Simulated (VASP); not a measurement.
# ReOs (P-6m2) in VASP: relaxation of cell and atoms with PBEsol

Aim: the relaxation of cell and atoms of ReOs with PBEsol.

Everything below comes from runs of VASP 6.6.1. Logs are shortened: lines on timing, memory, paths and dates and some standing lists are left out, and cuts for length are marked.

### 1 The crystal as given

It takes space group P-6m2 (No. 187, hexagonal). Conventional cell: a = 2.718 Å, b = 2.718 Å, c = 4.312 Å, α = 90.00°, β = 90.00°, γ = 120.00°. Re (site symmetry -6m2) has 6 Os at 2.67 Å and 6 Re at 2.72 Å as nearest neighbours. Around Os (site symmetry -6m2) lie 6 Re at 2.67 Å and 6 Os at 2.72 Å.

The cell comes from a database or a generator and needn't be the stable form of this composition.

### 2 Relaxation of cell and atoms, PBEsol, target pressure 3 GPa, at which the enthalpy is minimised

File INCAR:

```
PREC = Accurate
ENCUT = 600
EDIFF = 1E-6
ISMEAR = 0
SIGMA = 0.1
LREAL = False
LASPH = True
NELM = 100
ALGO = Normal
ISIF = 3
LWAVE = False
LCHARG = False
GGA = PS
IBRION = 2
NSW = 70
EDIFFG = -0.008
PSTRESS = 30.0
```

File KPOINTS:

```
Automatic mesh
0
Gamma
  18 18 10
```

File POSCAR:

```
ReOs
1.0
    2.7184086302      0.0000000000      0.0000000000
   -1.3592043151      2.3542109316      0.0000000000
    0.0000000000      0.0000000000      4.3123628602
Re Os
1 1
Direct
    0.6666666667      0.3333333333      0.5000000000
    0.0000000000      0.0000000000      0.0000000000
```

Potentials or basis: VASP PAW PBE potentials, release 64 (Re, Os).

Launch:

```console
$ cat potpaw_PBE.64/Re/POTCAR potpaw_PBE.64/Os/POTCAR > POTCAR
$ mpirun -np 1 vasp_std > vasp.out
```

OUTCAR:

```text
PREC = Accurate
   ENCUT = 600
   EDIFF = 1E-6
   ISMEAR = 0
   LREAL = False
   LASPH = True
   NELM = 100
   ISIF = 3
   GGA = PS
   IBRION = 2
   NSW = 70
   EDIFFG = -0.008
   PSTRESS = 30.0

 ion  position               nearest neighbor table
   1  0.667  0.333  0.500-   2 2.67   2 2.67   2 2.67   2 2.67   2 2.67   2 2.67
   2  0.000  0.000  0.000-   1 2.67   1 2.67   1 2.67   1 2.67   1 2.67   1 2.67

  LATTYP: Found a hexagonal cell.
 ALAT       =     2.7184086302
 C/A-ratio  =     1.5863556392

  Lattice vectors:

 A1 = (   2.7184086302,   0.0000000000,   0.0000000000)
 A2 = (  -1.3592043151,   2.3542109316,   0.0000000000)
 A3 = (   0.0000000000,   0.0000000000,   4.3123628602)

Analysis of symmetry for initial positions (statically):
=====================================================================
 Subroutine PRICEL returns:
 Original cell was already a primitive cell.

 Routine SETGRP: Setting up the symmetry group for a
 hexagonal supercell.

 Subroutine GETGRP returns: Found 12 space group operations
 (whereof 12 operations were pure point group operations)
 out of a pool of 24 trial point group operations.

The static configuration has the point symmetry D_3h.

Analysis of symmetry for dynamics (positions and initial velocities):
=====================================================================
 Subroutine PRICEL returns:
 Original cell was already a primitive cell.

 Routine SETGRP: Setting up the symmetry group for a
 hexagonal supercell.

 Subroutine GETGRP returns: Found 12 space group operations
 (whereof 12 operations were pure point group operations)
 out of a pool of 24 trial point group operations.

The dynamic configuration has the point symmetry D_3h.

 Subroutine INISYM returns: Found 12 space group operations
 (whereof 12 operations are pure point group operations),
 and found     1 'primitive' translations

----------------------------------------------------------------------------------------

                                     Primitive cell

  volume of cell :      27.5979

  direct lattice vectors                    reciprocal lattice vectors
     2.718408630  0.000000000  0.000000000     0.367862281  0.212385387  0.000000000
    -1.359204315  2.354210932  0.000000000     0.000000000  0.424770774  0.000000000
     0.000000000  0.000000000  4.312362860     0.000000000  0.000000000  0.231891432

  length of vectors
[... 96 lines left out ...]
   EFERMI =   0.00;   METHOD = LEGACY
   ISMEAR =     0;   SIGMA  =   0.10  broadening in eV -4-tet -1-fermi 0-gaus
   EFERMI_NEDOS =   21; number of points for ismear=-14 and -15
   IALGO  =     38    algorithm
   IMIX   =      4    mixing-type and parameters
     AMIX     =   0.40;   BMIX     =  1.00
     AMIX_MAG =   1.60;   BMIX_MAG =  1.00
  volume/ion in A,a.u.               =      13.80        93.12
  Fermi-wavevector in a.u.,A,eV,Ry     =   1.336022  2.524715 24.285766  1.784953
  Thomas-Fermi vector in A             =   2.464680
   LORBIT       =      0    0 simple, 1 ext, 2 COOP (PROOUT), +10 PAW based schemes
   GGA     = PS    functional components
   LHFCALC =     F    Hartree Fock is set to
   AEXX    =    0.0000 exact exchange contribution
   IVDW    =     0    specifies the selected vdW correction
   LEPSILON=     F    determine dielectric tensor
   LRPA    =     F    only Hartree local field effects (RPA)
 conjugate gradient relaxation of ions
 non-spin polarized calculation
 Gauss-broadening in eV      SIGMA  =   0.10
  energy-cutoff  :      600.00
  volume of cell :       27.60
 maximum number of plane-waves:       954
 NGX is ok and might be reduce to    24
   NGX = 11   NGY = 11   NGZ = 17

--------------------------------------- Ionic step        1  -------------------------------------------

 number of electron      15.0000000 magnetization

 Free energy of the ion-electron system (eV)
  ---------------------------------------------------
  ext. energy  EPLUGINS =         0.00000000
  ---------------------------------------------------
  free energy    TOTEN  =       -25.75221609 eV

  energy without entropy =      -25.74418645  energy(sigma->0) =      -25.74820127

------------------------ aborting loop because EDIFF is reached ----------------------------------------

  FORCE on cell =-STRESS in cart. coord.  units (eV):
  Direction    XX          YY          ZZ          XY          YZ          ZX
  --------------------------------------------------------------------------------------
  -------------------------------------------------------------------------------------
  Total        2.2311627      2.2311627      2.3295714      0.0000000     -0.0000000      0.0000000
  in kB      129.5288214    129.5288214    135.2418799      0.0000000     -0.0000000      0.0000000
  external PRESSURE =     101.4331742 kB  Pullay stress =      30.0000000 kB
[... 253 lines left out ...]
--------------------------------------- Ionic step        8  -------------------------------------------

 number of electron      15.0000000 magnetization

 Free energy of the ion-electron system (eV)
  ---------------------------------------------------
  ext. energy  EPLUGINS =         0.00000000
  ---------------------------------------------------
  free energy    TOTEN  =       -25.78259397 eV

  energy without entropy =      -25.77441335  energy(sigma->0) =      -25.77850366

 E-fermi :   8.6743     XC(G=0): -14.0806

 val. band max:        8.6659234211   @ k =   0.2778   0.0000   0.1000
 cond. band min:       8.6795581660   @ k =   0.2222   0.1111   0.0000
 fundamental gap:      0.0136347449
 Fermi energy:         8.6742594447

 k-point     1 :       0.0000    0.0000    0.0000
  band No.  band energies     occupation
      1      -1.8453      2.00000
      2       1.3580      2.00000
      3       6.1418      2.00000
      4       6.1418      2.00000
      5       6.5539      2.00000
      6       7.3971      2.00000
      7       7.3971      2.00000
      8       7.8576      2.00000
      9       7.8576      2.00000
     10       9.1475      0.00000
     11      11.4268      0.00000
[... 309 lines left out ...]
 k-point    24 :       0.3889    0.1111    0.0000
  band No.  band energies     occupation
      1       2.2913      2.00000
      2       2.5793      2.00000
      3       2.8250      2.00000
      4       5.7128      2.00000
      5       5.7312      2.00000
      6       6.7489      2.00000
      7       7.4559      2.00000
      8      10.9739      0.00000
      9      11.7871      0.00000
     10      12.2119      0.00000
     11      13.6758      0.00000

 [... further k-points ...]
[... 5 lines left out ...]
  --------------------------------------------------------------------------------------
  -------------------------------------------------------------------------------------
  Total        0.5223756      0.5223756      0.5175038     -0.0000000     -0.0000000     -0.0000000
  in kB       29.6662844     29.6662844     29.3896102     -0.0000000     -0.0000000     -0.0000000
  external PRESSURE =      -0.4259404 kB  Pullay stress =      30.0000000 kB
[... 21 lines left out ...]
  energy  without entropy=      -25.7744133541  energy(sigma->0) =      -25.77850366

  enthalpy is  TOTEN    =       -25.2543421426 eV   P V=        0.5282518300

 reached required accuracy - stopping structural energy minimisation
```

CONTCAR:

```text
ReOs
   1.00000000000000
     2.7383443101882041   -0.0000000000000000    0.0000000000000000
    -1.3691721550941021    2.3714757369105941    0.0000000000000000
     0.0000000000000000   -0.0000000000000000    4.3443379127578936
  Re              Os
     1     1
Direct
     0.6666666667000030    0.3333333332999970    0.5000000000000000
     0.0000000000000000    0.0000000000000000    0.0000000000000000

  0.00000000E+00  0.00000000E+00  0.00000000E+00
  0.00000000E+00  0.00000000E+00  0.00000000E+00
```

Run time: 4 min. Hardware: 1 thread of AMD EPYC 9R45 (Zen 5), shared host; peak memory 0.23 GiB.

Results:

```yaml
Free_energy: -25.7826 eV
Relaxed_volume: 14.11 Å³/atom
Relaxed_cell: a = 2.738 Å, b = 2.738 Å, c = 4.344 Å, α = 90.00°, β = 90.00°, γ = 120.00°
Space_group_after_relaxing_to_0.05_Å: P-6m2 (No. 187)
Energy_change_on_relaxing_the_enthalpy_is_what_falls: -15.2 meV/atom
Ionic_steps: 8
Pressure_after_relaxing: 3.0 GPa
Band_gap_on_the_k_mesh: none (metal or under the smearing width)
```

The path:
| step | energy change (eV) | largest force (eV/Å) | pressure (GPa) | volume (Å³) |
| --- | --- | --- | --- | --- |
| 1 | 0.0000 | 0.0000 | 13.14 | 27.60 |
| 2 | 0.2858 | 0.0000 | -32.30 | 31.24 |
| 3 | -0.0306 | 0.0000 | 2.72 | 28.23 |
| 4 | -0.0303 | 0.0000 | 2.98 | 28.21 |
| 5 | -0.0301 | 0.0000 | 3.18 | 28.20 |
| 6 | -0.0301 | 0.0000 | 3.16 | 28.20 |
| 7 | -0.0301 | 0.0000 | 3.17 | 28.20 |
| 8 | -0.0304 | 0.0000 | 2.96 | 28.21 |

Final structure:
```
CELL_PARAMETERS angstrom
2.73834 0.00000 0.00000
-1.36917 2.37148 0.00000
0.00000 0.00000 4.34434
ATOMIC_POSITIONS crystal
Re 0.66667 0.33333 0.50000
Os 0.00000 0.00000 0.00000
```

Caveat: the cell is relaxed towards a set pressure, so the enthalpy falls and the energy may rise; the PAW data sets were made with another functional, which shifts forces and pressure a little. The run has no spin-orbit coupling, so splittings on Os, Re are missing.
